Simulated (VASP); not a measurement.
# SrCa3 (R-3m) in VASP: notebook

Runs on SrCa3. Level: PBEsol. Tasks: single point.

All numbers are computed with VASP 6.6.1; they aren't measurements. Logs are shortened: lines on timing, memory, paths and dates and some standing lists are left out, and cuts for length are marked.

## 1. The cell of the first run

Symmetry: R-3m, No. 166, trigonal system. Conventional cell: a = 8.218 Å, b = 8.218 Å, c = 8.877 Å, α = 90.00°, β = 90.00°, γ = 120.00°. Within 5.0 Å of Sr (site symmetry -3m) lie 12 Ca at 3.79 to 4.11 Å. Within 5.0 Å of Ca (site symmetry 2/m) lie 4 Sr at 3.79 to 4.11 Å and 8 Ca at 3.79 to 4.11 Å.

## 2. Single point, PBEsol (strained)

INCAR reads:

```
SYSTEM = SrCa3
PREC = Accurate
ENCUT = 520
EDIFF = 1E-7
ISMEAR = 0
SIGMA = 0.1
LREAL = .False.
LASPH = .True.
NELM = 80
ALGO = Fast
ISIF = 2
LWAVE = .False.
LCHARG = .False.
GGA = PS
NBANDS = 28
```

KPOINTS reads:

```
Automatic mesh
0
Gamma
  9 9 9
  0 0 0
```

POSCAR reads:

```
SrCa3
1.0
    5.5824217712     -0.2286706307      0.2286706307
   -0.2286706307      5.5824217712      0.2286706307
    0.2286706307      0.2286706307      5.5824217712
Sr Ca
1 3
Direct
    0.0000000000      0.0000000000      0.0000000000
    0.0000000000      0.5000000000      0.5000000000
    0.5000000000      0.0000000000      0.5000000000
    0.5000000000      0.5000000000      0.0000000000
```

Potentials or basis: VASP PAW PBE potentials, release 64 (Sr_sv, Ca_sv).

Started as:

```bash
$ cat potpaw_PBE.64/Sr_sv/POTCAR potpaw_PBE.64/Ca_sv/POTCAR > POTCAR
$ mpirun -np 1 vasp_std > vasp.out
```

OUTCAR:

```text
SYSTEM = SrCa3
   PREC = Accurate
   ENCUT = 520
   EDIFF = 1E-7
   ISMEAR = 0
   LREAL = .False.
   LASPH = .True.
   NELM = 80
   ISIF = 2
   GGA = PS

 ion  position               nearest neighbor table
   1  0.000  0.000  0.000-   4 3.79   2 3.79   3 3.79   2 3.79   3 3.79   4 3.79   4 4.11   2 4.11
                             2 4.11   4 4.11   3 4.11   3 4.11
   2  0.000  0.500  0.500-   1 3.79   1 3.79   1 4.11   1 4.11
   3  0.500  0.000  0.500-   1 3.79   1 3.79   1 4.11   1 4.11
   4  0.500  0.500  0.000-   1 3.79   1 3.79   1 4.11   1 4.11

  LATTYP: Found a trigonal (rhomboedric) cell.
 ALAT       =     5.5917808743
 COS(alpha) =    -0.0799789078

  Lattice vectors:

 A1 = (  -5.5824217712,   0.2286706307,  -0.2286706307)
 A2 = (   0.2286706307,  -5.5824217712,  -0.2286706307)
 A3 = (   0.2286706307,   0.2286706307,   5.5824217712)

Analysis of symmetry for initial positions (statically):
=====================================================================
 Subroutine PRICEL returns:
 Original cell was already a primitive cell.

 Routine SETGRP: Setting up the symmetry group for a
 trigonal (rhombohedral) supercell.

 Subroutine GETGRP returns: Found 12 space group operations
 (whereof 12 operations were pure point group operations)
 out of a pool of 12 trial point group operations.

The static configuration has the point symmetry D_3d.

Analysis of symmetry for dynamics (positions and initial velocities):
=====================================================================
 Subroutine PRICEL returns:
 Original cell was already a primitive cell.

 Routine SETGRP: Setting up the symmetry group for a
 trigonal (rhombohedral) supercell.

 Subroutine GETGRP returns: Found 12 space group operations
 (whereof 12 operations were pure point group operations)
 out of a pool of 12 trial point group operations.

The dynamic configuration has the point symmetry D_3d.

 Subroutine INISYM returns: Found 12 space group operations
 (whereof 12 operations are pure point group operations),
 and found     1 'primitive' translations

----------------------------------------------------------------------------------------

                                     Primitive cell

  volume of cell :     173.0678

  direct lattice vectors                    reciprocal lattice vectors
     5.582421771 -0.228670631  0.228670631     0.179762751  0.007678067 -0.007678067
    -0.228670631  5.582421771  0.228670631     0.007678067  0.179762751 -0.007678067
     0.228670631  0.228670631  5.582421771    -0.007678067 -0.007678067  0.179762751

  length of vectors
     5.591780874  5.591780874  5.591780874     0.180090400  0.180090400  0.180090400

  position of ions in fractional coordinates (direct lattice)
     0.000000000  0.000000000  0.000000000
     1.000000000  0.500000000  0.500000000
     0.500000000  1.000000000  0.500000000
     0.500000000  0.500000000  0.000000000

  ion indices of the primitive-cell ions
   primitive index   ion index
                 1           1
                 2           2
                 3           3
                 4           4

----------------------------------------------------------------------------------------

 KPOINTS: Automatic mesh

Automatic generation of k-mesh.
 Grid dimensions read from file:
 generate k-points for:    9    9    9

 Generating k-lattice:

  Cartesian coordinates                     Fractional coordinates (reciprocal lattice)
     0.019973639  0.000853119 -0.000853119     0.111111111 -0.000000000  0.000000000
     0.000853119  0.019973639 -0.000853119    -0.000000000  0.111111111  0.000000000
    -0.000853119 -0.000853119  0.019973639     0.000000000  0.000000000  0.111111111

  Length of vectors
     0.020010044  0.020010044  0.020010044

  Shift w.r.t. Gamma in fractional coordinates (k-lattice)
     0.000000000  0.000000000  0.000000000

 Subroutine IBZKPT returns following result:
 ===========================================

 Found     85 irreducible k-points:

 Following reciprocal coordinates:
            Coordinates               Weight
  0.000000  0.000000  0.000000      1.000000
  0.111111  0.000000  0.000000      6.000000
  0.222222  0.000000  0.000000      6.000000
  0.333333  0.000000 -0.000000      6.000000
  0.444444  0.000000  0.000000      6.000000
  0.111111  0.111111  0.000000      6.000000
[... 16 lines left out ...]
 -0.333333  0.333333  0.000000      6.000000
  0.444444  0.444444  0.000000      6.000000
 [... further k-points ...]
   k-points           NKPTS =     85   k-points in BZ     NKDIM =     85   number of bands    NBANDS=     28
   number of dos      NEDOS =    301   number of ions     NIONS =      4
   total plane-waves  NPLWV =  74088
   dimension x,y,z NGX =    42 NGY =   42 NGZ =   42
   dimension x,y,z NGXF=    84 NGYF=   84 NGZF=   84
   ions per type =               1   3
   NGX,Y,Z   is equivalent  to a cutoff of  12.49, 12.49, 12.49 a.u.
   NGXF,Y,Z  is equivalent  to a cutoff of  24.97, 24.97, 24.97 a.u.
 SYSTEM =  SrCa3
   PREC   = accura    normal or accurate (medium, high low for compatibility)
   ISTART =      0    job   : 0-new  1-cont  2-samecut
   ICHARG =      2    charge: 1-file 2-atom 10-const
   ISPIN  =      1    spin polarized calculation?
   LNONCOLLINEAR =      F non collinear calculations
   LSORBIT =      F    spin-orbit coupling
   LASPH  =      T    aspherical Exc in radial PAW
   ENCUT  =  520.0 eV  38.22 Ry    6.18 a.u.  10.40 10.40 10.40*2*pi/ulx,y,z
   NELM   =     80;   NELMIN=  2; NELMDL= -5     # of ELM steps
   EDIFF  = 0.1E-06   stopping-criterion for ELM
   LREAL  =      F    real-space projection
   EDIFFG = 0.1E-05   stopping-criterion for IOM
   NSW    =      0    number of steps for IOM
   IBRION =     -1    ionic relax: 0-MD 1-quasi-New 2-CG
   NFREE  =      0    steps in history (QN), initial steepest desc. (CG)
   ISIF   =      2    stress and relaxation
   ISYM   =      2    0-nonsym 1-usesym 2-fastsym
   POTIM  = 0.5000    time-step for ionic-motion
   TEBEG  =    0.0;   TEEND  =   0.0 temperature during run
   PSTRESS=    0.0 pullay stress
   NELECT =      40.0000    total number of electrons
   NUPDOWN=      -1.0000    fix difference up-down
   EMIN   =  10.00;   EMAX   =-10.00  energy-range for DOS
   EFERMI =   0.00;   METHOD = LEGACY
   ISMEAR =     0;   SIGMA  =   0.10  broadening in eV -4-tet -1-fermi 0-gaus
   EFERMI_NEDOS =   21; number of points for ismear=-14 and -15
   IALGO  =     68    algorithm
   IMIX   =      4    mixing-type and parameters
     AMIX     =   0.40;   BMIX     =  1.00
     AMIX_MAG =   1.60;   BMIX_MAG =  1.00
  volume/ion in A,a.u.               =      43.27       291.98
  Fermi-wavevector in a.u.,A,eV,Ry     =   1.004668  1.898548 13.733157  1.009359
  Thomas-Fermi vector in A             =   2.137299
   LORBIT       =      0    0 simple, 1 ext, 2 COOP (PROOUT), +10 PAW based schemes
   GGA     = PS    functional components
   LHFCALC =     F    Hartree Fock is set to
   AEXX    =    0.0000 exact exchange contribution
   IVDW    =     0    specifies the selected vdW correction
   LEPSILON=     F    determine dielectric tensor
   LRPA    =     F    only Hartree local field effects (RPA)
 non-spin polarized calculation
 RMM-DIIS sequential band-by-band and
 Gauss-broadening in eV      SIGMA  =   0.10
  energy-cutoff  :      520.00
  volume of cell :      173.07
 maximum number of plane-waves:      4688
 NGX is ok and might be reduce to    42
   NGX = 21   NGY = 21   NGZ = 21

 number of electron      39.9999986 magnetization

 Free energy of the ion-electron system (eV)
  ---------------------------------------------------
  ext. energy  EPLUGINS =         0.00000000
  ---------------------------------------------------
  free energy    TOTEN  =        -8.05495583 eV

  energy without entropy =       -8.03024662  energy(sigma->0) =       -8.04260123

 E-fermi :   1.9089     XC(G=0):  -7.8525

 val. band max:        1.9041886878   @ k =   0.4444   0.2222   0.2222
 cond. band min:       1.9092857932   @ k =   0.3333   0.1111   0.1111
 fundamental gap:      0.0050971054
 Fermi energy:         1.9089268693

 k-point     1 :       0.0000    0.0000    0.0000
  band No.  band energies     occupation
      1     -39.9625      2.00000
      2     -39.9487      2.00000
      3     -39.9487      2.00000
      4     -34.1574      2.00000
      5     -21.0963      2.00000
      6     -21.0963      2.00000
[... 20 lines left out ...]
     27       3.9059      0.00000
     28       3.9059      0.00000

 k-point     2 :       0.1111    0.0000    0.0000
  band No.  band energies     occupation
      1     -39.9622      2.00000
      2     -39.9490      2.00000
      3     -39.9487      2.00000
      4     -34.1574      2.00000
      5     -21.0950      2.00000
      6     -21.0930      2.00000
[... 20 lines left out ...]
     27       3.8768      0.00000
     28       3.9412      0.00000

 k-point     3 :       0.2222    0.0000    0.0000
  band No.  band energies     occupation
      1     -39.9611      2.00000
      2     -39.9501      2.00000
      3     -39.9487      2.00000
      4     -34.1574      2.00000
      5     -21.0919      2.00000
      6     -21.0839      2.00000
[... 20 lines left out ...]
     27       3.7699      0.00000
     28       4.0467      0.00000

 k-point     4 :       0.3333    0.0000   -0.0000
  band No.  band energies     occupation
      1     -39.9596      2.00000
      2     -39.9516      2.00000
      3     -39.9487      2.00000
      4     -34.1574      2.00000
      5     -21.0881      2.00000
      6     -21.0703      2.00000
[... 20 lines left out ...]
     27       3.5667      0.00000
     28       4.2262      0.00000

 k-point     5 :       0.4444    0.0000    0.0000
  band No.  band energies     occupation
      1     -39.9582      2.00000
      2     -39.9530      2.00000
      3     -39.9486      2.00000
      4     -34.1574      2.00000
      5     -21.0855      2.00000
      6     -21.0562      2.00000
[... 20 lines left out ...]
     27       3.9074      0.00000
     28       4.4269      0.00000

 k-point     6 :       0.1111    0.1111    0.0000
  band No.  band energies     occupation
      1     -39.9616      2.00000
      2     -39.9495      2.00000
      3     -39.9488      2.00000
      4     -34.1574      2.00000
      5     -21.0932      2.00000
      6     -21.0866      2.00000
[... 463 lines left out ...]
      5     -21.0837      2.00000
      6     -21.0585      2.00000
[... 20 lines left out ...]
     27       3.4347      0.00000
     28       4.0854      0.00000

 k-point    22 :      -0.4444    0.3333    0.0000
  band No.  band energies     occupation
      1     -39.9570      2.00000
      2     -39.9525      2.00000
      3     -39.9503      2.00000
      4     -34.1573      2.00000
      5     -21.0890      2.00000
      6     -21.0619      2.00000
[... 20 lines left out ...]
     27       3.6350      0.00000
     28       3.7055      0.00000

 k-point    23 :      -0.3333    0.3333    0.0000
  band No.  band energies     occupation
      1     -39.9583      2.00000
      2     -39.9511      2.00000
      3     -39.9504      2.00000
      4     -34.1573      2.00000
      5     -21.0917      2.00000
      6     -21.0684      2.00000
[... 20 lines left out ...]
     27       3.3462      0.00000
     28       3.8147      0.00000

 k-point    24 :       0.4444    0.4444    0.0000
  band No.  band energies     occupation
      1     -39.9554      2.00000
      2     -39.9538      2.00000
      3     -39.9507      2.00000
      4     -34.1573      2.00000
      5     -21.0883      2.00000
      6     -21.0548      2.00000
[... 20 lines left out ...]
     27       3.2645      0.00000
     28       3.8777      0.00000

 [... further k-points ...]
[... 5 lines left out ...]
  --------------------------------------------------------------------------------------
  -------------------------------------------------------------------------------------
  Total        0.1097216      0.1097216      0.1097216      1.1799664     -1.1799664     -1.1799664
  in kB        1.0157494      1.0157494      1.0157494     10.9235538    -10.9235538    -10.9235538
  external PRESSURE =       1.0157494 kB  Pullay stress =       0.0000000 kB

 VOLUME and BASIS-vectors are now :
 -----------------------------------------------------------------------------
  energy-cutoff  :      520.00
  volume of cell :      173.07
      direct lattice vectors                 reciprocal lattice vectors
     5.582421771 -0.228670631  0.228670631     0.179762751  0.007678067 -0.007678067
    -0.228670631  5.582421771  0.228670631     0.007678067  0.179762751 -0.007678067
     0.228670631  0.228670631  5.582421771    -0.007678067 -0.007678067  0.179762751

 POSITION                                       TOTAL-FORCE (eV/Angst)
 -----------------------------------------------------------------------------------
      0.00000      0.00000      0.00000         0.000000      0.000000      0.000000
      0.00000      2.90555      2.90555        -0.000000      0.000000      0.000000
      2.90555      0.00000      2.90555         0.000000     -0.000000     -0.000000
      2.67688      2.67688      0.22867         0.000000     -0.000000      0.000000
 -----------------------------------------------------------------------------------
    total drift:                                0.000000     -0.000000     -0.000000

  FREE ENERGIE OF THE ION-ELECTRON SYSTEM (eV)
  ---------------------------------------------------
  free  energy   TOTEN  =        -8.0549558298 eV

  energy  without entropy=       -8.0302466224  energy(sigma->0) =       -8.04260123
```

Run time: 42 min. Hardware: 1 thread of Intel Xeon Platinum 8259CL at 2.50GHz (Skylake/Cascade Lake), shared host; peak memory 0.52 GiB.

Results:

* Free energy: -8.0550 eV
* Pressure: 0.1 GPa
* Band gap on the k mesh: zero (bands 20 and 21 overlap by 0.44 eV)

Caveat: the cell differs from its parent crystal (strained); the PAW data sets were made with another functional, which shifts forces and pressure a little.

## 3. Single point, PBEsol (strained)

INCAR reads:

```
PREC = Accurate
ENCUT = 520
EDIFF = 1E-6
ISMEAR = 0
SIGMA = 0.1
LREAL = False
LASPH = True
NELM = 80
ALGO = Fast
ISIF = 2
LWAVE = False
LCHARG = False
GGA = PS
NBANDS = 28
```

KPOINTS reads:

```
Automatic mesh
0
Gamma
  9 9 9
```

POSCAR reads:

```
SrCa3
1.0
    5.7032170318      0.3430059460      0.3430059460
    0.3430059460      5.7032170318     -0.3430059460
    0.3430059460     -0.3430059460      5.7032170318
Sr Ca
1 3
Direct
    0.0000000000      0.0000000000      0.0000000000
    0.0000000000      0.5000000000      0.5000000000
    0.5000000000      0.0000000000      0.5000000000
    0.5000000000      0.5000000000      0.0000000000
```

Potentials or basis: VASP PAW PBE potentials, release 64 (Sr_sv, Ca_sv).

Started as:

```bash
$ cat potpaw_PBE.64/Sr_sv/POTCAR potpaw_PBE.64/Ca_sv/POTCAR > POTCAR
$ mpirun -np 1 vasp_std > vasp.out
```

It took 43 min on 1 thread of Intel Xeon Platinum 8259CL at 2.50GHz (Skylake/Cascade Lake), shared host; peak memory 0.6 GiB.

The run converged. Its results:

```
Free energy            : -7.8704 eV
Pressure               : -0.7 GPa
Band gap on the k mesh : zero (bands 20 and 21 overlap by 0.54 eV)
```

Stress tensor (GPa, compression positive):
```
-0.66 -1.34 -1.34
-1.34 -0.66  1.34
-1.34  1.34 -0.66
```

Levels at points of the mesh, in eV from the Fermi level:
```
           k point  band 18  band 19  band 20  band 21  band 22  band 23
(0.00, 0.00, 0.00)    -0.50    -0.50    -0.26     0.52     0.52     0.52
```

Caveat: the cell differs from its parent crystal (strained); the PAW data sets were made with another functional, which shifts forces and pressure a little.

The gap in the log of VASP goes by the Fermi energy; the results here count the filled bands.